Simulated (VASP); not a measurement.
# TaSe2 (TaSe2 monolayer) in VASP: a series of runs

One slab, TaSe2 (TaSe2 monolayer), is run at these levels: PBE; tasks: single point.

All numbers are computed with VASP 6.6.1; they aren't measurements. Logs are shortened: lines on timing, memory, paths and dates and some standing lists are left out, and cuts for length are marked.

### Step 1. The slab as given

The cell holds a slab with vacuum, 3 atoms: a = 3.472 Å, b = 3.472 Å, c = 18.330 Å, α = 90.00°, β = 90.00°, γ = 120.00°.

### Step 2. Single point, PBE

Contents of INCAR:

```
SYSTEM = TaSe2
PREC = Accurate
ENCUT = 520
EDIFF = 1E-6
ISMEAR = 0
SIGMA = 0.02
LREAL = .False.
LASPH = .True.
NELM = 100
ALGO = Normal
ISIF = 2
LWAVE = .False.
LCHARG = .True.
GGA = PE
LELF = .True.
LVHAR = .True.
NBANDS = 18
```

Contents of KPOINTS:

```
regular mesh
0
Gamma
  11 11 1
  0 0 0
```

Contents of POSCAR:

```
TaSe2
1.0
    3.4718081248      0.0000000000      0.0000000000
   -1.7359040624      3.0066740331      0.0000000000
    0.0000000000      0.0000000000     18.3302755997
Ta Se
1 2
Direct
    0.6666666700      0.3333333300      0.5000811400
    0.3333333300      0.6666666700      0.4091591500
    0.3333333300      0.6666666700      0.5908408500
```

Potentials or basis: VASP PAW PBE potentials, release 64 (Ta_pv, Se).

Run with:

```sh
> cat potpaw_PBE.64/Ta_pv/POTCAR potpaw_PBE.64/Se/POTCAR > POTCAR
> mpirun -np 1 vasp_std > vasp.out
```

OUTCAR:

```text
SYSTEM = TaSe2
   PREC = Accurate
   ENCUT = 520
   EDIFF = 1E-6
   ISMEAR = 0
   LREAL = .False.
   LASPH = .True.
   NELM = 100
   ISIF = 2
   GGA = PE

 ion  position               nearest neighbor table
   1  0.667  0.333  0.500-   3 2.60   3 2.60   3 2.60   2 2.61   2 2.61   2 2.61
   2  0.333  0.667  0.409-   1 2.61   1 2.61   1 2.61
   3  0.333  0.667  0.591-   1 2.60   1 2.60   1 2.60

  LATTYP: Found a hexagonal cell.
 ALAT       =     3.4718081248
 C/A-ratio  =     5.2797490359

  Lattice vectors:

 A1 = (   3.4718081248,   0.0000000000,   0.0000000000)
 A2 = (  -1.7359040624,   3.0066740331,   0.0000000000)
 A3 = (   0.0000000000,   0.0000000000,  18.3302755997)

Analysis of symmetry for initial positions (statically):
=====================================================================
 Subroutine PRICEL returns:
 Original cell was already a primitive cell.

 Routine SETGRP: Setting up the symmetry group for a
 hexagonal supercell.

 Subroutine GETGRP returns: Found  6 space group operations
 (whereof  6 operations were pure point group operations)
 out of a pool of 24 trial point group operations.

The static configuration has the point symmetry C_3v.

Analysis of symmetry for dynamics (positions and initial velocities):
=====================================================================
 Subroutine PRICEL returns:
 Original cell was already a primitive cell.

 Routine SETGRP: Setting up the symmetry group for a
 hexagonal supercell.

 Subroutine GETGRP returns: Found  6 space group operations
 (whereof  6 operations were pure point group operations)
 out of a pool of 24 trial point group operations.

The dynamic configuration has the point symmetry C_3v.

 Subroutine INISYM returns: Found  6 space group operations
 (whereof  6 operations are pure point group operations),
 and found     1 'primitive' translations

----------------------------------------------------------------------------------------

                                     Primitive cell

  volume of cell :     191.3423

  direct lattice vectors                    reciprocal lattice vectors
     3.471808125  0.000000000  0.000000000     0.288034351  0.166296710  0.000000000
    -1.735904062  3.006674033  0.000000000     0.000000000  0.332593420  0.000000000
     0.000000000  0.000000000 18.330275600     0.000000000  0.000000000  0.054554553

  length of vectors
     3.471808125  3.471808125 18.330275600     0.332593420  0.332593420  0.054554553

  position of ions in fractional coordinates (direct lattice)
     0.666666670  0.333333330  0.500081140
     0.333333330  0.666666670  0.409159150
     0.333333330  0.666666670  0.590840850

  ion indices of the primitive-cell ions
   primitive index   ion index
                 1           1
                 2           2
                 3           3

----------------------------------------------------------------------------------------

 KPOINTS: regular mesh

Automatic generation of k-mesh.
 Grid dimensions read from file:
 generate k-points for:   11   11    1

 Generating k-lattice:

  Cartesian coordinates                     Fractional coordinates (reciprocal lattice)
     0.026184941  0.015117883  0.000000000     0.090909091 -0.000000000  0.000000000
     0.000000000  0.030235765  0.000000000     0.000000000  0.090909091  0.000000000
     0.000000000  0.000000000  0.054554553     0.000000000  0.000000000  1.000000000

  Length of vectors
     0.030235765  0.030235765  0.054554553

  Shift w.r.t. Gamma in fractional coordinates (k-lattice)
     0.000000000  0.000000000  0.000000000

 Subroutine IBZKPT returns following result:
 ===========================================

 Found     16 irreducible k-points:

 Following reciprocal coordinates:
            Coordinates               Weight
  0.000000  0.000000  0.000000      1.000000
  0.090909  0.000000  0.000000      6.000000
  0.181818 -0.000000  0.000000      6.000000
  0.272727 -0.000000  0.000000      6.000000
  0.363636 -0.000000  0.000000      6.000000
  0.454545  0.000000  0.000000      6.000000
[... 8 lines left out ...]
  0.272727  0.272727  0.000000      6.000000
  0.363636  0.272727  0.000000      6.000000
   k-points           NKPTS =     16   k-points in BZ     NKDIM =     16   number of bands    NBANDS=     18
   number of dos      NEDOS =    301   number of ions     NIONS =      3
   total plane-waves  NPLWV = 109760
   dimension x,y,z NGX =    28 NGY =   28 NGZ =  140
   dimension x,y,z NGXF=    56 NGYF=   56 NGZF=  280
   ions per type =               1   2
   NGX,Y,Z   is equivalent  to a cutoff of  13.41, 13.41, 12.70 a.u.
   NGXF,Y,Z  is equivalent  to a cutoff of  26.82, 26.82, 25.39 a.u.
 SYSTEM =  TaSe2
   PREC   = accura    normal or accurate (medium, high low for compatibility)
   ISTART =      0    job   : 0-new  1-cont  2-samecut
   ICHARG =      2    charge: 1-file 2-atom 10-const
   ISPIN  =      1    spin polarized calculation?
   LNONCOLLINEAR =      F non collinear calculations
   LSORBIT =      F    spin-orbit coupling
   LASPH  =      T    aspherical Exc in radial PAW
   ENCUT  =  520.0 eV  38.22 Ry    6.18 a.u.   6.46  6.46 34.08*2*pi/ulx,y,z
   NELM   =    100;   NELMIN=  2; NELMDL= -5     # of ELM steps
   EDIFF  = 0.1E-05   stopping-criterion for ELM
   LREAL  =      F    real-space projection
   EDIFFG = 0.1E-04   stopping-criterion for IOM
   NSW    =      0    number of steps for IOM
   IBRION =     -1    ionic relax: 0-MD 1-quasi-New 2-CG
   NFREE  =      0    steps in history (QN), initial steepest desc. (CG)
   ISIF   =      2    stress and relaxation
   ISYM   =      2    0-nonsym 1-usesym 2-fastsym
   POTIM  = 0.5000    time-step for ionic-motion
   TEBEG  =    0.0;   TEEND  =   0.0 temperature during run
   PSTRESS=    0.0 pullay stress
   NELECT =      23.0000    total number of electrons
   NUPDOWN=      -1.0000    fix difference up-down
   EMIN   =  10.00;   EMAX   =-10.00  energy-range for DOS
   EFERMI =   0.00;   METHOD = LEGACY
   ISMEAR =     0;   SIGMA  =   0.02  broadening in eV -4-tet -1-fermi 0-gaus
   EFERMI_NEDOS =   21; number of points for ismear=-14 and -15
   IALGO  =     38    algorithm
   IMIX   =      4    mixing-type and parameters
     AMIX     =   0.40;   BMIX     =  1.00
     AMIX_MAG =   1.60;   BMIX_MAG =  1.00
  volume/ion in A,a.u.               =      63.78       430.41
  Fermi-wavevector in a.u.,A,eV,Ry     =   0.807942  1.526790  8.881489  0.652771
  Thomas-Fermi vector in A             =   1.916656
   LORBIT       =      0    0 simple, 1 ext, 2 COOP (PROOUT), +10 PAW based schemes
   GGA     = PE    functional components
   LHFCALC =     F    Hartree Fock is set to
   AEXX    =    0.0000 exact exchange contribution
   IVDW    =     0    specifies the selected vdW correction
   LEPSILON=     F    determine dielectric tensor
   LRPA    =     F    only Hartree local field effects (RPA)
 non-spin polarized calculation
 Gauss-broadening in eV      SIGMA  =   0.02
  energy-cutoff  :      520.00
  volume of cell :      191.34
 maximum number of plane-waves:      5205
 NGX is ok and might be reduce to    28
   NGX = 13   NGY = 13   NGZ = 69

 number of electron      23.0000000 magnetization

 Free energy of the ion-electron system (eV)
  ---------------------------------------------------
  ext. energy  EPLUGINS =         0.00000000
  ---------------------------------------------------
  free energy    TOTEN  =       -21.25104195 eV

  energy without entropy =      -21.24992576  energy(sigma->0) =      -21.25048386

 E-fermi :  -2.1380     XC(G=0):  -4.1323

 val. band max:       -2.1395220262   @ k =   0.2727   0.1818   0.0000
 cond. band min:      -2.0884083394   @ k =   0.1818   0.0909   0.0000
 fundamental gap:      0.0511136868
 Fermi energy:        -2.1380474944

 k-point     1 :       0.0000    0.0000    0.0000
  band No.  band energies     occupation
      1     -36.8030      2.00000
      2     -36.7387      2.00000
      3     -36.7387      2.00000
      4     -16.1426      2.00000
      5     -14.9240      2.00000
      6      -7.5367      2.00000
[... 10 lines left out ...]
     17       1.9360      0.00000
     18       3.0568      0.00000

 k-point     2 :       0.0909    0.0000    0.0000
  band No.  band energies     occupation
      1     -36.8000      2.00000
      2     -36.7540      2.00000
      3     -36.7422      2.00000
      4     -16.0414      2.00000
      5     -14.8811      2.00000
      6      -7.4018      2.00000
[... 10 lines left out ...]
     17       2.4800      0.00000
     18       3.1931      0.00000

 k-point     3 :       0.1818   -0.0000    0.0000
  band No.  band energies     occupation
      1     -36.7949      2.00000
      2     -36.7919      2.00000
      3     -36.7517      2.00000
      4     -15.7573      2.00000
      5     -14.7608      2.00000
      6      -7.0331      2.00000
[... 10 lines left out ...]
     17       3.1805      0.00000
     18       3.6068      0.00000

 k-point     4 :       0.2727   -0.0000    0.0000
  band No.  band energies     occupation
      1     -36.8480      2.00000
      2     -36.7812      2.00000
      3     -36.7642      2.00000
      4     -15.3500      2.00000
      5     -14.5905      2.00000
      6      -6.6651      2.00000
[... 10 lines left out ...]
     17       3.7226      0.00000
     18       4.2170      0.00000

 k-point     5 :       0.3636   -0.0000    0.0000
  band No.  band energies     occupation
      1     -36.8962      2.00000
      2     -36.7756      2.00000
      3     -36.7713      2.00000
      4     -14.9278      2.00000
      5     -14.4183      2.00000
      6      -7.1754      2.00000
[... 10 lines left out ...]
     17       3.5834      0.00000
     18       4.5596      0.00000

 k-point     6 :       0.4545    0.0000    0.0000
  band No.  band energies     occupation
      1     -36.9246      2.00000
      2     -36.7823      2.00000
      3     -36.7655      2.00000
      4     -14.6462      2.00000
      5     -14.3073      2.00000
      6      -7.6254      2.00000
[... 10 lines left out ...]
     17       2.7213      0.00000
     18       4.9512      0.00000

 k-point     7 :       0.0909    0.0909    0.0000
  band No.  band energies     occupation
      1     -36.7944      2.00000
      2     -36.7812      2.00000
      3     -36.7497      2.00000
      4     -15.8486      2.00000
      5     -14.7993      2.00000
      6      -7.1468      2.00000
[... 10 lines left out ...]
     17       3.0411      0.00000
     18       3.4764      0.00000

 k-point     8 :       0.1818    0.0909    0.0000
  band No.  band energies     occupation
      1     -36.8259      2.00000
      2     -36.7850      2.00000
      3     -36.7629      2.00000
      4     -15.5016      2.00000
      5     -14.6530      2.00000
      6      -6.7146      2.00000
[... 10 lines left out ...]
     17       3.6254      0.00000
     18       3.9943      0.00000

 k-point     9 :       0.2727    0.0909    0.0000
  band No.  band energies     occupation
      1     -36.8739      2.00000
      2     -36.7774      2.00000
      3     -36.7747      2.00000
      4     -15.0821      2.00000
      5     -14.4788      2.00000
      6      -6.7940      2.00000
[... 10 lines left out ...]
     17       4.1366      0.00000
     18       4.6271      0.00000

 k-point    10 :       0.3636    0.0909    0.0000
  band No.  band energies     occupation
      1     -36.9102      2.00000
      2     -36.7885      2.00000
      3     -36.7669      2.00000
      4     -14.7213      2.00000
      5     -14.3329      2.00000
      6      -7.3569      2.00000
[... 10 lines left out ...]
     17       3.3484      0.00000
     18       4.9395      0.00000

 k-point    11 :       0.4545    0.0909    0.0000
  band No.  band energies     occupation
      1     -36.9237      2.00000
      2     -36.7926      2.00000
      3     -36.7640      2.00000
      4     -14.5748      2.00000
      5     -14.2751      2.00000
      6      -7.5789      2.00000
[... 10 lines left out ...]
     17       2.7593      0.00000
     18       5.3140      0.00000

 k-point    12 :       0.1818    0.1818    0.0000
  band No.  band energies     occupation
      1     -36.8614      2.00000
      2     -36.7824      2.00000
      3     -36.7760      2.00000
      4     -15.1388      2.00000
      5     -14.5004      2.00000
      6      -6.4974      2.00000
[... 10 lines left out ...]
     17       4.2453      0.00000
     18       4.5948      0.00000

 k-point    13 :       0.2727    0.1818    0.0000
  band No.  band energies     occupation
      1     -36.8912      2.00000
      2     -36.8028      2.00000
      3     -36.7677      2.00000
      4     -14.7696      2.00000
      5     -14.3464      2.00000
      6      -6.9591      2.00000
[... 10 lines left out ...]
     17       4.2628      0.00000
     18       5.0264      0.00000

 k-point    14 :       0.3636    0.1818    0.0000
  band No.  band energies     occupation
      1     -36.9081      2.00000
      2     -36.8157      2.00000
      3     -36.7628      2.00000
      4     -14.5288      2.00000
      5     -14.2473      2.00000
      6      -7.2360      2.00000
[... 10 lines left out ...]
     17       3.4464      0.00000
     18       5.6424      0.00000

 k-point    15 :       0.2727    0.2727    0.0000
  band No.  band energies     occupation
      1     -36.8947      2.00000
      2     -36.8319      2.00000
      3     -36.7624      2.00000
      4     -14.5137      2.00000
      5     -14.2362      2.00000
      6      -6.9431      2.00000
[... 10 lines left out ...]
     17       4.0846      0.00000
     18       5.0720      0.00000

 k-point    16 :       0.3636    0.2727    0.0000
  band No.  band energies     occupation
      1     -36.8912      2.00000
      2     -36.8476      2.00000
      3     -36.7604      2.00000
      4     -14.4139      2.00000
      5     -14.1928      2.00000
      6      -6.8546      2.00000
[... 10 lines left out ...]
     17       3.8352      0.00000
     18       4.7909      0.00000

------------------------ aborting loop because EDIFF is reached ----------------------------------------

  FORCE on cell =-STRESS in cart. coord.  units (eV):
  Direction    XX          YY          ZZ          XY          YZ          ZX
  --------------------------------------------------------------------------------------
  -------------------------------------------------------------------------------------
  Total        0.3010708      0.3010708      0.5369190      0.0000000      0.0000000      0.0000000
  in kB        2.5209725      2.5209725      4.4958140      0.0000000      0.0000000      0.0000000
  external PRESSURE =       3.1792530 kB  Pullay stress =       0.0000000 kB

 VOLUME and BASIS-vectors are now :
 -----------------------------------------------------------------------------
  energy-cutoff  :      520.00
  volume of cell :      191.34
      direct lattice vectors                 reciprocal lattice vectors
     3.471808125  0.000000000  0.000000000     0.288034351  0.166296710  0.000000000
    -1.735904062  3.006674033  0.000000000     0.000000000  0.332593420  0.000000000
     0.000000000  0.000000000 18.330275600     0.000000000  0.000000000  0.054554553

 POSITION                                       TOTAL-FORCE (eV/Angst)
 -----------------------------------------------------------------------------------
      1.73590      1.00222      9.16663        -0.000000      0.000000     -0.029010
     -0.00000      2.00445      7.50000        -0.000000     -0.000000     -0.148638
     -0.00000      2.00445     10.83028         0.000000     -0.000000      0.177648
 -----------------------------------------------------------------------------------
    total drift:                                0.000007     -0.000004      0.000034

  FREE ENERGIE OF THE ION-ELECTRON SYSTEM (eV)
  ---------------------------------------------------
  free  energy   TOTEN  =       -21.2510419534 eV

  energy  without entropy=      -21.2499257609  energy(sigma->0) =      -21.25048386
```

It took 93 s on 1 thread of Intel Xeon Platinum 8259CL at 2.50GHz (Skylake/Cascade Lake), shared host; peak memory 0.33 GiB.

Results:

```yaml
Free_energy: -21.2510 eV
Largest_force: 0.178 eV/Å
Band_gap_on_the_k_mesh: none (metal or under the smearing width)
```

Forces in eV/Å, atoms in the order of the input:
```
Ta   0.000  0.000 -0.029
Se   0.000  0.000 -0.149
Se   0.000  0.000  0.178
```

### Step 3. Single point, PBE

Contents of INCAR:

```
ALGO = Normal
EDIFF = 1E-7
ENCUT = 520
GGA = PE
ISIF = 2
ISMEAR = 0
LASPH = T
LCHARG = T
LELF = T
LREAL = F
LVHAR = T
LWAVE = F
NBANDS = 18
NELM = 100
PREC = Accurate
SIGMA = 0.02
```

Contents of KPOINTS:

```
k-points
0
Gamma
  11 11 1
```

POSCAR, as its differences from that of step 2:

```diff
@@ -8,3 +8,3 @@
 Direct
-    0.6666666700      0.3333333300      0.5000811400
+    0.6666666700      0.3333333300      0.4995355945
     0.3333333300      0.6666666700      0.4091591500
```

Potentials or basis: VASP PAW PBE potentials, release 64 (Ta_pv, Se).

Run with:

```sh
> cat potpaw_PBE.64/Ta_pv/POTCAR potpaw_PBE.64/Se/POTCAR > POTCAR
> mpirun -np 1 vasp_std > vasp.out
```

It took 1.8 min on 1 thread of Intel Xeon Platinum 8259CL at 2.50GHz (Skylake/Cascade Lake), shared host; peak memory 0.32 GiB.

It converged, with:

```
Free energy            : -21.2504 eV
Largest force          : 0.247 eV/Å
Band gap on the k mesh : none (metal or under the smearing width)
```

Forces in eV/Å, atoms in the order of the input:
```
Ta   0.000  0.000  0.166
Se   0.000  0.000 -0.247
Se   0.000  0.000  0.081
```

Levels at points of the mesh, in eV from the Fermi level:
```tsv
k point	band 8	band 9	band 10	band 11	band 12	band 13	band 14	band 15
(0.00, 0.00, 0.00)	-1.98	-1.52	-0.92	-0.92	0.73	3.17	3.17	3.31
```
